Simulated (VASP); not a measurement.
# KHCO2 (Cmcm) in VASP: further runs

Runs on KHCO2. Level: BLYP. Tasks: single point, relaxation of cell and atoms.

All numbers are computed with VASP 6.6.1; they aren't measurements. Logs are shortened: lines on timing, memory, paths and dates and some standing lists are left out, and cuts for length are marked.

## (1) The cell of the first run

It takes space group Cmcm (No. 63, orthorhombic). Conventional cell: a = 6.005 Å, b = 7.066 Å, c = 7.222 Å, α = 90.00°, β = 90.00°, γ = 90.00°. Within 3.8 Å of K (site symmetry 2/m) lie 8 O at 2.90 to 3.10 Å and 6 C at 3.36 to 3.57 Å and 6 H at 3.53 to 3.61 Å and 2 K at 3.61 Å. Within 1.5 Å of H (site symmetry m2m) lie 1 C at 1.11 Å. C (site symmetry m2m) has 1 H at 1.11 Å and 2 O at 1.27 Å within 1.5 Å. Within 1.7 Å of O (site symmetry m) lie 1 C at 1.27 Å.

## (2) Single point, BLYP

INCAR

```
PREC     = Accurate       # precision mode
ENCUT    = 520            # plane-wave cutoff, eV
EDIFF    = 1E-6           # SCF threshold, eV
ISMEAR   = 0              # smearing method
SIGMA    = 0.02           # smearing width, eV
LREAL    = False          # projectors in reciprocal space
LASPH    = True           # aspherical terms in the spheres
NELM     = 80             # most SCF steps
ALGO     = Normal         # electronic algorithm
ISIF     = 2              # what is computed and relaxed
LWAVE    = False          # write WAVECAR
LCHARG   = False          # write CHGCAR
GGA      = B5             # functional
ALDAX    = 1.0          
AGGAX    = 1.0          
AGGAC    = 1.0          
ALDAC    = 0.0          
NBANDS   = 37             # bands
```

KPOINTS

```
regular mesh
0
Gamma
  4 4 4
```

POSCAR

```
KHCO2
1.0
    3.0024018294     -3.5332263361      0.0000000000
    3.0024018294      3.5332263361      0.0000000000
    0.0000000000      0.0000000000      7.2222868036
K H C O
2 2 2 4
Direct
    0.0000000000      0.0000000000      0.5000000000
    0.0000000000      0.0000000000      0.0000000000
    0.4420137182      0.5579862818      0.2500000000
    0.5579862818      0.4420137182      0.7500000000
    0.5992254292      0.4007745708      0.2500000000
    0.4007745708      0.5992254292      0.7500000000
    0.4926224533      0.1306486831      0.2500000000
    0.1306486831      0.4926224533      0.7500000000
    0.5073775467      0.8693513169      0.7500000000
    0.8693513169      0.5073775467      0.2500000000
```

Potentials or basis: VASP PAW PBE potentials, release 64 (K_sv, H, C, O).

Command:

```sh
cat potpaw_PBE.64/K_sv/POTCAR potpaw_PBE.64/H/POTCAR potpaw_PBE.64/C/POTCAR potpaw_PBE.64/O/POTCAR > POTCAR
mpirun -np 1 vasp_std > vasp.out
```

OUTCAR:

```text
PREC = Accurate
   ENCUT = 520
   EDIFF = 1E-6
   ISMEAR = 0
   LREAL = False
   LASPH = True
   NELM = 80
   ISIF = 2
   GGA = B5

 ion  position               nearest neighbor table
   1  0.000  0.000  0.500-   2 3.61   2 3.61
   2  0.000  0.000  0.000-   1 3.61   1 3.61
   3  0.442  0.558  0.250-   5 1.11
   4  0.558  0.442  0.750-   6 1.11
   5  0.599  0.401  0.250-   3 1.11   7 1.27  10 1.27
   6  0.401  0.599  0.750-   4 1.11   8 1.27   9 1.27
   7  0.493  0.131  0.250-   5 1.27
   8  0.131  0.493  0.750-   6 1.27
   9  0.507  0.869  0.750-   6 1.27
  10  0.869  0.507  0.250-   5 1.27

  LATTYP: Found a base centered orthorhombic cell.
 ALAT       =     6.0048036588
 B/A-ratio  =     1.1767999545
 C/A-ratio  =     1.2027515326

  Lattice vectors:

 A1 = (   3.0024018294,  -3.5332263361,   0.0000000000)
 A2 = (   3.0024018294,   3.5332263361,   0.0000000000)
 A3 = (   0.0000000000,   0.0000000000,   7.2222868036)

Analysis of symmetry for initial positions (statically):
=====================================================================
 Subroutine PRICEL returns:
 Original cell was already a primitive cell.

 Routine SETGRP: Setting up the symmetry group for a
 base centered orthorhombic supercell.

 Subroutine GETGRP returns: Found  8 space group operations
 (whereof  4 operations were pure point group operations)
 out of a pool of  8 trial point group operations.

The static configuration has the point symmetry C_2h.
 The point group associated with its full space group is D_2h.

Analysis of symmetry for dynamics (positions and initial velocities):
=====================================================================
 Subroutine PRICEL returns:
 Original cell was already a primitive cell.

 Routine SETGRP: Setting up the symmetry group for a
 base centered orthorhombic supercell.

 Subroutine GETGRP returns: Found  8 space group operations
 (whereof  4 operations were pure point group operations)
 out of a pool of  8 trial point group operations.

The dynamic configuration has the point symmetry C_2h.
 The point group associated with its full space group is D_2h.

 Subroutine INISYM returns: Found  8 space group operations
 (whereof  4 operations are pure point group operations),
 and found     1 'primitive' translations

----------------------------------------------------------------------------------------

                                     Primitive cell

  volume of cell :     153.2304

  direct lattice vectors                    reciprocal lattice vectors
     3.002401829 -3.533226336  0.000000000     0.166533338 -0.141513719  0.000000000
     3.002401829  3.533226336  0.000000000     0.166533338  0.141513719  0.000000000
     0.000000000  0.000000000  7.222286804     0.000000000  0.000000000  0.138460300

  length of vectors
     4.636604910  4.636604910  7.222286804     0.218539437  0.218539437  0.138460300

  position of ions in fractional coordinates (direct lattice)
     0.000000000  0.000000000  0.500000000
     0.000000000  0.000000000  0.000000000
     0.442013718  0.557986282  0.250000000
     0.557986282  0.442013718  0.750000000
     0.599225429  0.400774571  0.250000000
     0.400774571  0.599225429  0.750000000
     0.492622453  0.130648683  0.250000000
     0.130648683  0.492622453  0.750000000
     0.507377547  0.869351317  0.750000000
     0.869351317  0.507377547  0.250000000

  ion indices of the primitive-cell ions
   primitive index   ion index
                 1           1
                 2           2
                 3           3
                 4           4
                 5           5
                 6           6
                 7           7
                 8           8
                 9           9
                10          10

----------------------------------------------------------------------------------------

 KPOINTS: regular mesh

Automatic generation of k-mesh.
 Grid dimensions read from file:
 generate k-points for:    4    4    4

 Generating k-lattice:

  Cartesian coordinates                     Fractional coordinates (reciprocal lattice)
     0.041633335 -0.035378430  0.000000000     0.250000000  0.000000000  0.000000000
     0.041633335  0.035378430  0.000000000     0.000000000  0.250000000  0.000000000
     0.000000000  0.000000000  0.034615075     0.000000000  0.000000000  0.250000000

  Length of vectors
     0.054634859  0.054634859  0.034615075

  Shift w.r.t. Gamma in fractional coordinates (k-lattice)
     0.000000000  0.000000000  0.000000000

 Subroutine IBZKPT returns following result:
 ===========================================

 Found     21 irreducible k-points:

 Following reciprocal coordinates:
            Coordinates               Weight
  0.000000  0.000000  0.000000      1.000000
  0.250000  0.000000  0.000000      4.000000
  0.500000  0.000000  0.000000      2.000000
  0.250000  0.250000  0.000000      2.000000
  0.500000  0.250000  0.000000      4.000000
 -0.250000  0.250000  0.000000      2.000000
[... 13 lines left out ...]
 -0.250000  0.250000  0.500000      2.000000
  0.500000  0.500000  0.500000      1.000000
   k-points           NKPTS =     21   k-points in BZ     NKDIM =     21   number of bands    NBANDS=     37
   number of dos      NEDOS =    301   number of ions     NIONS =     10
   total plane-waves  NPLWV =  69984
   dimension x,y,z NGX =    36 NGY =   36 NGZ =   54
   dimension x,y,z NGXF=    72 NGYF=   72 NGZF=  108
   ions per type =               2   2   2   4
   NGX,Y,Z   is equivalent  to a cutoff of  12.91, 12.91, 12.43 a.u.
   NGXF,Y,Z  is equivalent  to a cutoff of  25.82, 25.82, 24.86 a.u.
 SYSTEM =  unknown system
   PREC   = accura    normal or accurate (medium, high low for compatibility)
   ISTART =      0    job   : 0-new  1-cont  2-samecut
   ICHARG =      2    charge: 1-file 2-atom 10-const
   ISPIN  =      1    spin polarized calculation?
   LNONCOLLINEAR =      F non collinear calculations
   LSORBIT =      F    spin-orbit coupling
   LASPH  =      T    aspherical Exc in radial PAW
   ENCUT  =  520.0 eV  38.22 Ry    6.18 a.u.   8.62  8.62 13.43*2*pi/ulx,y,z
   NELM   =     80;   NELMIN=  2; NELMDL= -5     # of ELM steps
   EDIFF  = 0.1E-05   stopping-criterion for ELM
   LREAL  =      F    real-space projection
[... 7 lines left out ...]
   TEBEG  =    0.0;   TEEND  =   0.0 temperature during run
   PSTRESS=    0.0 pullay stress
   NELECT =      52.0000    total number of electrons
   NUPDOWN=      -1.0000    fix difference up-down
   EMIN   =  10.00;   EMAX   =-10.00  energy-range for DOS
   EFERMI =   0.00;   METHOD = LEGACY
   ISMEAR =     0;   SIGMA  =   0.02  broadening in eV -4-tet -1-fermi 0-gaus
   EFERMI_NEDOS =   21; number of points for ismear=-14 and -15
   IALGO  =     38    algorithm
   IMIX   =      4    mixing-type and parameters
     AMIX     =   0.40;   BMIX     =  1.00
     AMIX_MAG =   1.60;   BMIX_MAG =  1.00
  volume/ion in A,a.u.               =      15.32       103.40
  Fermi-wavevector in a.u.,A,eV,Ry     =   1.141899  2.157876 17.741083  1.303933
  Thomas-Fermi vector in A             =   2.278598
   LORBIT       =      0    0 simple, 1 ext, 2 COOP (PROOUT), +10 PAW based schemes
   GGA     = B5    functional components
   LHFCALC =     F    Hartree Fock is set to
   AEXX    =    0.0000 exact exchange contribution
   IVDW    =     0    specifies the selected vdW correction
   LEPSILON=     F    determine dielectric tensor
   LRPA    =     F    only Hartree local field effects (RPA)
 non-spin polarized calculation
 Gauss-broadening in eV      SIGMA  =   0.02
  energy-cutoff  :      520.00
  volume of cell :      153.23
 maximum number of plane-waves:      4143
 NGX is ok and might be reduce to    36
   NGX = 17   NGY = 17   NGZ = 27

 number of electron      51.9999980 magnetization

 Free energy of the ion-electron system (eV)
  ---------------------------------------------------
  ext. energy  EPLUGINS =         0.00000000
  ---------------------------------------------------
  free energy    TOTEN  =       -57.77685101 eV

  energy without entropy =      -57.77685101  energy(sigma->0) =      -57.77685101

 E-fermi :  -1.2219     XC(G=0):  -7.6955

 val. band max:       -1.3500948092   @ k =   0.5000   0.5000   0.0000
 cond. band min:       3.1471401549   @ k =   0.5000   0.5000   0.0000
 fundamental gap:      4.4972349641
 Fermi energy:        -1.2219105468

 k-point     1 :       0.0000    0.0000    0.0000
  band No.  band energies     occupation
      1     -29.0964      2.00000
      2     -29.0579      2.00000
      3     -21.5205      2.00000
      4     -21.5115      2.00000
      5     -19.2646      2.00000
      6     -19.2567      2.00000
[... 29 lines left out ...]
     36       8.6495      0.00000
     37       8.7996      0.00000

 k-point     2 :       0.2500    0.0000    0.0000
  band No.  band energies     occupation
      1     -29.0947      2.00000
      2     -29.0570      2.00000
      3     -21.5138      2.00000
      4     -21.4983      2.00000
      5     -19.2817      2.00000
      6     -19.2682      2.00000
[... 29 lines left out ...]
     36       8.2236      0.00000
     37       8.6024      0.00000

 k-point     3 :       0.5000    0.0000    0.0000
  band No.  band energies     occupation
      1     -29.0931      2.00000
      2     -29.0561      2.00000
      3     -21.5070      2.00000
      4     -21.4851      2.00000
      5     -19.2940      2.00000
      6     -19.2847      2.00000
[... 29 lines left out ...]
     36       8.2164      0.00000
     37       8.2741      0.00000

 k-point     4 :       0.2500    0.2500    0.0000
  band No.  band energies     occupation
      1     -29.0931      2.00000
      2     -29.0561      2.00000
      3     -21.5017      2.00000
      4     -21.4905      2.00000
      5     -19.2934      2.00000
      6     -19.2848      2.00000
[... 29 lines left out ...]
     36       8.2488      0.00000
     37       8.2967      0.00000
[... 563 lines left out ...]
      1     -29.0735      2.00000
      2     -29.0735      2.00000
      3     -21.4877      2.00000
      4     -21.4877      2.00000
      5     -19.2974      2.00000
      6     -19.2974      2.00000
[... 29 lines left out ...]
     36       7.9294      0.00000
     37       8.8420      0.00000

 k-point    20 :      -0.2500    0.2500    0.5000
  band No.  band energies     occupation
      1     -29.0747      2.00000
      2     -29.0747      2.00000
      3     -21.4977      2.00000
      4     -21.4977      2.00000
      5     -19.2831      2.00000
      6     -19.2831      2.00000
[... 29 lines left out ...]
     36       7.7293      0.00000
     37       8.8570      0.00000

 k-point    21 :       0.5000    0.5000    0.5000
  band No.  band energies     occupation
      1     -29.0723      2.00000
      2     -29.0723      2.00000
      3     -21.4793      2.00000
      4     -21.4793      2.00000
      5     -19.3055      2.00000
      6     -19.3055      2.00000
[... 29 lines left out ...]
     36       7.8985      0.00000
     37       8.8740      0.00000

------------------------ aborting loop because EDIFF is reached ----------------------------------------

  FORCE on cell =-STRESS in cart. coord.  units (eV):
  Direction    XX          YY          ZZ          XY          YZ          ZX
  --------------------------------------------------------------------------------------
  -------------------------------------------------------------------------------------
  Total        1.2441421      0.2401942     -0.1075420      0.0000000      0.0000000      0.0000000
  in kB       13.0087496      2.5114703     -1.1244595      0.0000000      0.0000000      0.0000000
  external PRESSURE =       4.7985868 kB  Pullay stress =       0.0000000 kB

 VOLUME and BASIS-vectors are now :
 -----------------------------------------------------------------------------
  energy-cutoff  :      520.00
  volume of cell :      153.23
      direct lattice vectors                 reciprocal lattice vectors
     3.002401829 -3.533226336  0.000000000     0.166533338 -0.141513719  0.000000000
     3.002401829  3.533226336  0.000000000     0.166533338  0.141513719  0.000000000
     0.000000000  0.000000000  7.222286804     0.000000000  0.000000000  0.138460300

 POSITION                                       TOTAL-FORCE (eV/Angst)
 -----------------------------------------------------------------------------------
      0.00000      0.00000      3.61114         0.000000      0.000000     -0.000000
      0.00000      0.00000      0.00000         0.000000      0.000000     -0.000000
      3.00240      0.40976      1.80557         0.000000      0.007540     -0.000000
      3.00240     -0.40976      5.41672         0.000000     -0.007540     -0.000000
      3.00240     -0.70117      1.80557         0.000000      0.280729     -0.000000
      3.00240      0.70117      5.41672         0.000000     -0.280729      0.000000
      1.87131     -1.27894      1.80557        -0.294647     -0.142189      0.000000
      1.87131      1.27894      5.41672        -0.294647      0.142189      0.000000
      4.13349      1.27894      5.41672         0.294647      0.142189     -0.000000
      4.13349     -1.27894      1.80557         0.294647     -0.142189     -0.000000
 -----------------------------------------------------------------------------------
    total drift:                                0.000000      0.000000      0.000000

  FREE ENERGIE OF THE ION-ELECTRON SYSTEM (eV)
  ---------------------------------------------------
  free  energy   TOTEN  =       -57.7768510059 eV

  energy  without entropy=      -57.7768510059  energy(sigma->0) =      -57.77685101
```

Wall time 77 s (1 thread of Intel Xeon 6975P-C (Granite Rapids), shared host); peak memory 0.3 GiB.

What came out:

```
Free energy            : -57.7769 eV
Pressure               : 0.5 GPa
Largest force          : 0.327 eV/Å
Band gap on the k mesh : 4.50 eV
```

Forces on the atoms (eV/Å):
```
K    0.000  0.000  0.000
K    0.000  0.000  0.000
H    0.000  0.008  0.000
H    0.000 -0.008  0.000
C    0.000  0.281  0.000
C    0.000 -0.281  0.000
O   -0.295 -0.142  0.000
O   -0.295  0.142  0.000
O    0.295  0.142  0.000
O    0.295 -0.142  0.000
```

Stress tensor (GPa, compression positive):
```
 1.30  0.00  0.00
 0.00  0.25  0.00
 0.00  0.00 -0.11
```

Levels at points of the mesh, in eV from the valence-band top:
| k point | band 22 | band 23 | band 24 | band 25 | band 26 | band 27 | band 28 | band 29 | band 30 | band 31 |
| --- | --- | --- | --- | --- | --- | --- | --- | --- | --- | --- |
| (0.00, 0.00, 0.00) | -0.71 | -0.64 | -0.52 | -0.42 | -0.35 | 5.11 | 5.77 | 5.87 | 7.38 | 7.52 |
| (0.50, 0.00, 0.00) | -0.83 | -0.62 | -0.37 | -0.26 | -0.16 | 4.93 | 5.50 | 6.49 | 7.54 | 7.98 |
| (0.50, 0.50, 0.00) | -0.78 | -0.23 | -0.14 | -0.04 | 0.00 | 4.50 | 5.32 | 6.92 | 6.93 | 7.87 |
| (0.00, 0.00, 0.50) | -0.89 | -0.52 | -0.52 | -0.43 | -0.43 | 5.47 | 5.47 | 6.46 | 6.46 | 8.45 |
| (0.50, 0.00, 0.50) | -0.97 | -0.46 | -0.46 | -0.21 | -0.21 | 5.11 | 5.11 | 7.30 | 7.30 | 8.28 |
| (0.50, 0.50, 0.50) | -0.92 | -0.11 | -0.11 | -0.09 | -0.09 | 4.74 | 4.74 | 7.32 | 7.32 | 8.34 |

Caveat: the PAW data sets were made with another functional, which shifts forces and pressure a little. A k mesh can miss the band edges.

(Part 1 of 2 ends here.)
